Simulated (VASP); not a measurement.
# NdBi2S3 (P-3m1) in VASP: a series of runs

Runs on NdBi2S3. Level: PBE. Tasks: single point, relaxation of cell and atoms.

All numbers are computed with VASP 6.6.1; they aren't measurements. Logs are shortened: lines on timing, memory, paths and dates and some standing lists are left out, and cuts for length are marked.

## 1. The cell of the first run

Symmetry: P-3m1, No. 164, trigonal system. The conventional cell has a = 4.518 Å, b = 4.518 Å, c = 9.192 Å, α = 90.00°, β = 90.00°, γ = 120.00°. Within 3.9 Å of Nd (site symmetry -3m) lie 6 S at 2.94 Å. Within 3.7 Å of Bi (site symmetry 3m) lie 6 S at 2.84 to 3.36 Å and 3 Bi at 3.45 Å. S (site symmetry 3m) has 3 Nd at 2.94 Å and 3 Bi at 3.36 Å and 3 S at 3.76 Å within 3.9 Å. S (site symmetry -3m) has 6 Bi at 2.84 Å within 3.7 Å.

The cell was built from a structure type or drawn by symmetry, and may not be a known phase.

## 2. Single point, PBE

File INCAR:

```
SYSTEM = NdBi2S3
PREC = Accurate ; ENCUT = 500
EDIFF = 1E-6 ; ISMEAR = 0
SIGMA = 0.1 ; LREAL = .False.
LASPH = .True. ; NELM = 200
ALGO = Normal ; ISIF = 2
LWAVE = .False. ; LCHARG = .True.
GGA = PE ; LELF = .True.
LVHAR = .True. ; NBANDS = 38
GGA_COMPAT = .False. ; LMAXMIX = 6
```

File KPOINTS:

```
Automatic mesh
0
Gamma
  6 6 2
  0 0 0
```

File POSCAR:

```
NdBi2S3
1.0
    4.5178775410      0.0000000000      0.0000000000
   -2.2589387705      3.9125967217      0.0000000000
    0.0000000000      0.0000000000      9.1921095591
Nd Bi S
1 2 3
Direct
    0.0000000000      0.0000000000      0.0000000000
    0.3333333333      0.6666666667      0.6230018123
    0.6666666667      0.3333333333      0.3769981877
    0.3333333333      0.6666666667      0.1473650252
    0.0000000000      0.0000000000      0.5000000000
    0.6666666667      0.3333333333      0.8526349748
```

Potentials or basis: VASP PAW PBE potentials, release 64 (Nd_3, Bi_d, S), 4f in core.

Launch:

```
cat potpaw_PBE.64/Nd_3/POTCAR potpaw_PBE.64/Bi_d/POTCAR potpaw_PBE.64/S/POTCAR > POTCAR
mpirun -np 1 vasp_std > vasp.out
```

OUTCAR:

```text
SYSTEM = NdBi2S3
   PREC = Accurate
   ENCUT = 500
   EDIFF = 1E-6
   ISMEAR = 0
   LREAL = .False.
   LASPH = .True.
   NELM = 200
   ISIF = 2
   GGA = PE

 ion  position               nearest neighbor table
   1  0.000  0.000  0.000-   4 2.94   6 2.94   6 2.94   4 2.94   6 2.94   4 2.94
   2  0.333  0.667  0.623-   5 2.84   5 2.84   5 2.84   6 3.36   6 3.36   6 3.36   3 3.45   3 3.45
                             3 3.45
   3  0.667  0.333  0.377-   5 2.84   5 2.84   5 2.84   4 3.36   4 3.36   4 3.36   2 3.45   2 3.45
                             2 3.45
   4  0.333  0.667  0.147-   1 2.94   1 2.94   1 2.94   3 3.36   3 3.36   3 3.36
   5  0.000  0.000  0.500-   2 2.84   3 2.84   3 2.84   2 2.84   3 2.84   2 2.84
   6  0.667  0.333  0.853-   1 2.94   1 2.94   1 2.94   2 3.36   2 3.36   2 3.36

  LATTYP: Found a hexagonal cell.
 ALAT       =     4.5178775410
 C/A-ratio  =     2.0346079493

  Lattice vectors:

 A1 = (   4.5178775410,   0.0000000000,   0.0000000000)
 A2 = (  -2.2589387705,   3.9125967217,   0.0000000000)
 A3 = (   0.0000000000,   0.0000000000,   9.1921095591)

Analysis of symmetry for initial positions (statically):
=====================================================================
 Subroutine PRICEL returns:
 Original cell was already a primitive cell.

 Routine SETGRP: Setting up the symmetry group for a
 hexagonal supercell.

 Subroutine GETGRP returns: Found 12 space group operations
 (whereof 12 operations were pure point group operations)
 out of a pool of 24 trial point group operations.

The static configuration has the point symmetry D_3d.

Analysis of symmetry for dynamics (positions and initial velocities):
=====================================================================
 Subroutine PRICEL returns:
 Original cell was already a primitive cell.

 Routine SETGRP: Setting up the symmetry group for a
 hexagonal supercell.

 Subroutine GETGRP returns: Found 12 space group operations
 (whereof 12 operations were pure point group operations)
 out of a pool of 24 trial point group operations.

The dynamic configuration has the point symmetry D_3d.

 Subroutine INISYM returns: Found 12 space group operations
 (whereof 12 operations are pure point group operations),
 and found     1 'primitive' translations

----------------------------------------------------------------------------------------

                                     Primitive cell

  volume of cell :     162.4855

  direct lattice vectors                    reciprocal lattice vectors
[... 89 lines left out ...]
   NFREE  =      0    steps in history (QN), initial steepest desc. (CG)
   ISIF   =      2    stress and relaxation
   ISYM   =      2    0-nonsym 1-usesym 2-fastsym
   POTIM  = 0.5000    time-step for ionic-motion
   TEBEG  =    0.0;   TEEND  =   0.0 temperature during run
   PSTRESS=    0.0 pullay stress
   NELECT =      59.0000    total number of electrons
   NUPDOWN=      -1.0000    fix difference up-down
   EMIN   =  10.00;   EMAX   =-10.00  energy-range for DOS
   EFERMI =   0.00;   METHOD = LEGACY
   ISMEAR =     0;   SIGMA  =   0.10  broadening in eV -4-tet -1-fermi 0-gaus
   EFERMI_NEDOS =   21; number of points for ismear=-14 and -15
   IALGO  =     38    algorithm
   IMIX   =      4    mixing-type and parameters
     AMIX     =   0.40;   BMIX     =  1.00
     AMIX_MAG =   1.60;   BMIX_MAG =  1.00
  volume/ion in A,a.u.               =      27.08       182.75
  Fermi-wavevector in a.u.,A,eV,Ry     =   1.167940  2.207087 18.559492  1.364084
  Thomas-Fermi vector in A             =   2.304434
   LORBIT       =      0    0 simple, 1 ext, 2 COOP (PROOUT), +10 PAW based schemes
   GGA     = PE    functional components
   LHFCALC =     F    Hartree Fock is set to
   AEXX    =    0.0000 exact exchange contribution
   IVDW    =     0    specifies the selected vdW correction
   LEPSILON=     F    determine dielectric tensor
   LRPA    =     F    only Hartree local field effects (RPA)
 non-spin polarized calculation
 Gauss-broadening in eV      SIGMA  =   0.10
  energy-cutoff  :      500.00
  volume of cell :      162.49
 maximum number of plane-waves:      4176
 NGX is ok and might be reduce to    36
   NGX = 17   NGY = 17   NGZ = 33

 number of electron      59.0000002 magnetization

 Free energy of the ion-electron system (eV)
  ---------------------------------------------------
  ext. energy  EPLUGINS =         0.00000000
  ---------------------------------------------------
  free energy    TOTEN  =       -28.95095714 eV

  energy without entropy =      -28.93310153  energy(sigma->0) =      -28.94202934

 E-fermi :   6.0312     XC(G=0):  -9.6482

 val. band max:        6.0146907738   @ k =   0.3333   0.3333   0.5000
 cond. band min:       6.0651663901   @ k =   0.1667   0.1667   0.0000
 fundamental gap:      0.0504756163
 Fermi energy:         6.0312335610

 k-point     1 :       0.0000    0.0000    0.0000
  band No.  band energies     occupation
      1     -33.0836      2.00000
      2     -17.5980      2.00000
      3     -17.5980      2.00000
      4     -17.5872      2.00000
      5     -17.5872      2.00000
      6     -17.5336      2.00000
[... 563 lines left out ...]
     37       9.3025      0.00000
     38       9.9874      0.00000

------------------------ aborting loop because EDIFF is reached ----------------------------------------

  FORCE on cell =-STRESS in cart. coord.  units (eV):
  Direction    XX          YY          ZZ          XY          YZ          ZX
  --------------------------------------------------------------------------------------
  -------------------------------------------------------------------------------------
  Total       -0.0945296     -0.0945296      0.2190575      0.0000000      0.0000000     -0.0000000
  in kB       -0.9321026     -0.9321026      2.1600007      0.0000000      0.0000000     -0.0000000
  external PRESSURE =       0.0985985 kB  Pullay stress =       0.0000000 kB

 VOLUME and BASIS-vectors are now :
 -----------------------------------------------------------------------------
  energy-cutoff  :      500.00
  volume of cell :      162.49
      direct lattice vectors                 reciprocal lattice vectors
     4.517877541  0.000000000  0.000000000     0.221342874  0.127792368  0.000000000
    -2.258938770  3.912596722  0.000000000     0.000000000  0.255584736  0.000000000
     0.000000000  0.000000000  9.192109559     0.000000000  0.000000000  0.108788956

 POSITION                                       TOTAL-FORCE (eV/Angst)
 -----------------------------------------------------------------------------------
      0.00000      0.00000      0.00000        -0.000000      0.000000     -0.000000
     -0.00000      2.60840      5.72670         0.000000     -0.000000      0.154714
      2.25894      1.30420      3.46541        -0.000000      0.000000     -0.154714
     -0.00000      2.60840      1.35460         0.000000      0.000000      0.012260
      0.00000      0.00000      4.59605        -0.000000      0.000000     -0.000000
      2.25894      1.30420      7.83751         0.000000     -0.000000     -0.012260
 -----------------------------------------------------------------------------------
    total drift:                                0.000000      0.000000     -0.000000

  FREE ENERGIE OF THE ION-ELECTRON SYSTEM (eV)
  ---------------------------------------------------
  free  energy   TOTEN  =       -28.9509571432 eV

  energy  without entropy=      -28.9331015343  energy(sigma->0) =      -28.94202934
```

Wall time 77 s (1 thread of Intel Xeon Platinum 8488C (Sapphire Rapids), shared host); peak memory 0.31 GiB.

What came out:

```
Free energy            : -28.9510 eV
Pressure               : 0.0 GPa
Largest force          : 0.155 eV/Å
Band gap on the k mesh : zero (an odd number of electrons rules out a gap without spin polarisation)
```

Forces on the atoms (eV/Å):
```
Nd   0.000  0.000  0.000
Bi   0.000  0.000  0.155
Bi   0.000  0.000 -0.155
S    0.000  0.000  0.012
S    0.000  0.000  0.000
S    0.000  0.000 -0.012
```

Caveat: spin-orbit coupling is left out, which moves the levels of the heavy elements; the 4f electrons are frozen in the core, so they carry no moment and show no levels; the run has no spin polarisation.

## 3. Relaxation of cell and atoms, PBE

This run uses another cell than the first one, of 25.73 Å³/atom.

File INCAR:

```
  PREC = Accurate
  ENCUT = 500
  EDIFF = 1E-7
  ISMEAR = 0
  SIGMA = 0.2
  LREAL = False
  LASPH = True
  NELM = 200
  ALGO = Normal
  ISIF = 3
  LWAVE = False
  LCHARG = False
  GGA = PE
  IBRION = 2
  NSW = 36
  EDIFFG = -0.08
  GGA_COMPAT = False
  NELMIN = 4
  LMAXMIX = 6
```

File KPOINTS:

```
regular mesh
0
Gamma
  3 3 3
```

File POSCAR:

```
NdBi2S3
1.0
    5.6952880300      0.0000000000      0.0000000000
   -2.8476440200      4.9322641200      0.0000000000
    0.0000000000      0.0000000000      5.4960518400
Nd Bi S
1 2 3
Direct
    0.0000000000      0.0000000000      0.0000000000
    0.3333333300      0.6666666700      0.6902829600
    0.6666666700      0.3333333300      0.3097170400
    0.5000000000      0.0000000000      0.5000000000
    0.0000000000      0.5000000000      0.5000000000
    0.5000000000      0.5000000000      0.5000000000
```

Potentials or basis: VASP PAW PBE potentials, release 64 (Nd_3, Bi_d, S), 4f in core.

Launch:

```
cat potpaw_PBE.64/Nd_3/POTCAR potpaw_PBE.64/Bi_d/POTCAR potpaw_PBE.64/S/POTCAR > POTCAR
mpirun -np 1 vasp_std > vasp.out
```

OUTCAR:

```text
PREC = Accurate
   ENCUT = 500
   EDIFF = 1E-7
   ISMEAR = 0
   LREAL = False
   LASPH = True
   NELM = 200
   ISIF = 3
   GGA = PE
   IBRION = 2
   NSW = 36
   EDIFFG = -0.08
   NELMIN = 4

 ion  position               nearest neighbor table
   1  0.000  0.000  0.000-   2 3.70   3 3.70   3 3.70   2 3.70   3 3.70   2 3.70
   2  0.333  0.667  0.690-   5 1.95   4 1.95   6 1.95   1 3.70   1 3.70   1 3.70   3 3.90   3 3.90
                             3 3.90
   3  0.667  0.333  0.310-   5 1.95   4 1.95   6 1.95   1 3.70   1 3.70   1 3.70   2 3.90   2 3.90
                             2 3.90
   4  0.500  0.000  0.500-   2 1.95   3 1.95
   5  0.000  0.500  0.500-   2 1.95   3 1.95
   6  0.500  0.500  0.500-   2 1.95   3 1.95

  LATTYP: Found a hexagonal cell.
 ALAT       =     5.6952880300
 C/A-ratio  =     0.9650173637

  Lattice vectors:

 A1 = (   5.6952880300,   0.0000000000,   0.0000000000)
 A2 = (  -2.8476440200,   4.9322641200,   0.0000000000)
 A3 = (   0.0000000000,   0.0000000000,   5.4960518400)

Analysis of symmetry for initial positions (statically):
=====================================================================
 Subroutine PRICEL returns:
 Original cell was already a primitive cell.

 Routine SETGRP: Setting up the symmetry group for a
 hexagonal supercell.

 Subroutine GETGRP returns: Found 12 space group operations
 (whereof 12 operations were pure point group operations)
 out of a pool of 24 trial point group operations.

The static configuration has the point symmetry D_3d.

Analysis of symmetry for dynamics (positions and initial velocities):
=====================================================================
 Subroutine PRICEL returns:
 Original cell was already a primitive cell.

 Routine SETGRP: Setting up the symmetry group for a
[... 123 lines left out ...]
   AEXX    =    0.0000 exact exchange contribution
   IVDW    =     0    specifies the selected vdW correction
   LEPSILON=     F    determine dielectric tensor
   LRPA    =     F    only Hartree local field effects (RPA)
 conjugate gradient relaxation of ions
 non-spin polarized calculation
 Gauss-broadening in eV      SIGMA  =   0.20
  energy-cutoff  :      500.00
  volume of cell :      154.39
 maximum number of plane-waves:      3932
 NGX is ok and might be reduce to    42
   NGX = 21   NGY = 21   NGZ = 21

--------------------------------------- Ionic step        1  -------------------------------------------

 number of electron      59.0000002 magnetization

 Free energy of the ion-electron system (eV)
  ---------------------------------------------------
  ext. energy  EPLUGINS =         0.00000000
  ---------------------------------------------------
  free energy    TOTEN  =         3.30754463 eV

  energy without entropy =        3.40559619  energy(sigma->0) =        3.35657041

------------------------ aborting loop because EDIFF is reached ----------------------------------------

  FORCE on cell =-STRESS in cart. coord.  units (eV):
  Direction    XX          YY          ZZ          XY          YZ          ZX
  --------------------------------------------------------------------------------------
  -------------------------------------------------------------------------------------
  Total       89.6883900     89.6883901     58.8486128     -0.0000001      0.0000000     -0.0000000
  in kB      930.7519878    930.7519893    610.7085140     -0.0000009      0.0000000     -0.0000000
  external PRESSURE =     824.0708304 kB  Pullay stress =       0.0000000 kB
[... 301 lines left out ...]
     34      -2.2543      0.11666
     35      -2.2543      0.11666

------------------------ aborting loop EDIFF was not reached (unconverged)  ----------------------------

  FORCE on cell =-STRESS in cart. coord.  units (eV):
  Direction    XX          YY          ZZ          XY          YZ          ZX
  --------------------------------------------------------------------------------------
  -------------------------------------------------------------------------------------
  Total      -45.2268551    -45.2268553    -24.1110913      0.0000001     -0.0000000      0.0000000
  in kB     -107.5504086   -107.5504089    -57.3366800      0.0000002     -0.0000000      0.0000000
  external PRESSURE =     -90.8124991 kB  Pullay stress =       0.0000000 kB
[... 610 lines left out ...]
     34       8.4077      0.00000
     35       8.9059      0.00000

[... ionic steps 4 to 28 ...]

--------------------------------------- Ionic step       29  -------------------------------------------

 number of electron      59.0000036 magnetization

------------------------ aborting loop because EDIFF is reached ----------------------------------------
[... 75 lines left out ...]
--------------------------------------- Ionic step       31  -------------------------------------------

 number of electron      59.0000039 magnetization

 Free energy of the ion-electron system (eV)
  ---------------------------------------------------
  ext. energy  EPLUGINS =         0.00000000
  ---------------------------------------------------
  free energy    TOTEN  =       -25.06830549 eV

  energy without entropy =      -24.94909138  energy(sigma->0) =      -25.00869844

 E-fermi :   5.7723     XC(G=0):  -9.5893

 val. band max:        5.7650200649   @ k =   0.0000   0.0000   0.3333
 cond. band min:       5.8020370023   @ k =   0.0000   0.0000   0.0000
 fundamental gap:      0.0370169374
 Fermi energy:         5.7723307912
[... 297 lines left out ...]
  FREE ENERGIE OF THE ION-ELECTRON SYSTEM (eV)
  ---------------------------------------------------
  free  energy   TOTEN  =       -25.0683054896 eV

  energy  without entropy=      -24.9490913805  energy(sigma->0) =      -25.00869844

 reached required accuracy - stopping structural energy minimisation
```

It took 25 min on 1 thread of Intel Xeon Platinum 8488C (Sapphire Rapids), shared host; peak memory 0.29 GiB.

What came out:

```
Free energy                           : -25.0683 eV
Relaxed volume                        : 27.73 Å³/atom
Relaxed cell                          : a = 6.888 Å, b = 6.888 Å, c = 4.050 Å, α = 90.00°, β = 90.00°, γ = 120.00°
Space group after relaxing (to 0.1 Å) : P6/mmm (No. 191)
Energy gained by relaxing             : 4729.3 meV/atom
Ionic steps                           : 31
Pressure after relaxing               : -0.2 GPa
Largest force after relaxing          : 0.078 eV/Å
Band gap on the k mesh                : zero (an odd number of electrons rules out a gap without spin polarisation)
```

Forces on the atoms (eV/Å):
```
Nd   0.000  0.000  0.000
Bi   0.000  0.000 -0.078
Bi   0.000  0.000  0.078
S    0.000  0.000  0.000
S    0.000  0.000  0.000
S    0.000  0.000  0.000
```

Step by step:
| step | energy change (eV) | largest force (eV/Å) | pressure (GPa) | volume (Å³) |
| --- | --- | --- | --- | --- |
| 1 | 0.0000 | 29.9292 | 82.41 | 154.39 |
| 2 | -5.1128 | 0.4558 | -9.08 | 673.74 |
| 3 | -21.5007 | 1.6724 | -7.29 | 308.28 |
| 4 | -22.6476 | 1.4672 | -7.11 | 287.20 |
| 5 | -24.8745 | 1.7296 | 0.56 | 214.07 |
| 6 | -24.9234 | 0.6380 | -2.42 | 227.41 |
| 7 | -24.9478 | 1.0156 | -1.41 | 222.28 |
| 8 | -24.9455 | 1.1367 | -1.08 | 220.76 |
| 9 | -25.1288 | 1.3196 | -0.66 | 213.16 |
| 10 | -25.6260 | 1.9048 | 1.35 | 191.08 |
| 11 | -25.9137 | 3.6674 | 11.88 | 150.13 |
| 12 | -25.9383 | 3.6487 | 11.98 | 149.66 |
| 13 | -26.0086 | 3.5941 | 12.28 | 148.22 |
| 14 | -26.1316 | 3.4923 | 13.04 | 145.36 |
| 15 | -26.2848 | 3.2907 | 15.21 | 139.66 |
| 16 | -25.9473 | 2.5682 | 23.34 | 128.33 |
| 17 | -26.2379 | 3.2840 | 17.02 | 136.75 |
| 18 | -26.4699 | 2.9918 | 15.65 | 137.94 |
| 19 | -27.0591 | 2.2256 | 12.00 | 141.54 |
| 20 | -27.8427 | 1.0980 | 6.40 | 148.87 |
| 21 | -28.3550 | 0.1087 | 0.00 | 164.01 |
| 22 | -28.3555 | 0.1363 | -0.15 | 164.57 |
| 23 | -28.3550 | 0.1639 | -0.29 | 165.15 |
| 24 | -28.3589 | 0.1685 | -0.21 | 165.11 |
| 25 | -28.3668 | 0.1827 | 0.03 | 164.95 |
| 26 | -28.3637 | 0.2126 | 0.57 | 164.60 |
| 27 | -28.3686 | 0.1937 | 0.23 | 164.82 |
| 28 | -28.3706 | 0.1751 | 0.11 | 165.21 |
| 29 | -28.3738 | 0.1221 | -0.22 | 166.36 |
| 30 | -28.3740 | 0.1044 | -0.33 | 166.77 |
| 31 | -28.3759 | 0.0782 | -0.19 | 166.39 |

Final structure:
```
Nd Bi S
1.0
     6.88783    0.00000    0.00000
    -3.44392    5.96504    0.00000
     0.00000    0.00000    4.04989
Nd Bi S
1 2 3
Direct
  0.00000 0.00000 0.00000
  0.33333 0.66667 0.00459
  0.66667 0.33333 0.99541
  0.50000 0.00000 0.50000
  0.00000 0.50000 0.50000
  0.50000 0.50000 0.50000
```

Caveat: the k points lie up to 0.52 Å⁻¹ apart in the final cell, too coarse for converged energies and pressures of a metal; the electronic state changed during the relaxation; a cell axis changed by over 15 % at a fixed basis, so the end point is rough; spin-orbit coupling is left out, which moves the levels of the heavy elements; the 4f electrons are frozen in the core, so they carry no moment and show no levels; the run has no spin polarisation; the relaxation stopped at a loose force limit of 0.08 eV/Å, so its end isn't a converged minimum. Spin polarisation is off, so any magnetic state and its effect on volume and gap are missing.

(Part 1 of 2 ends here.)
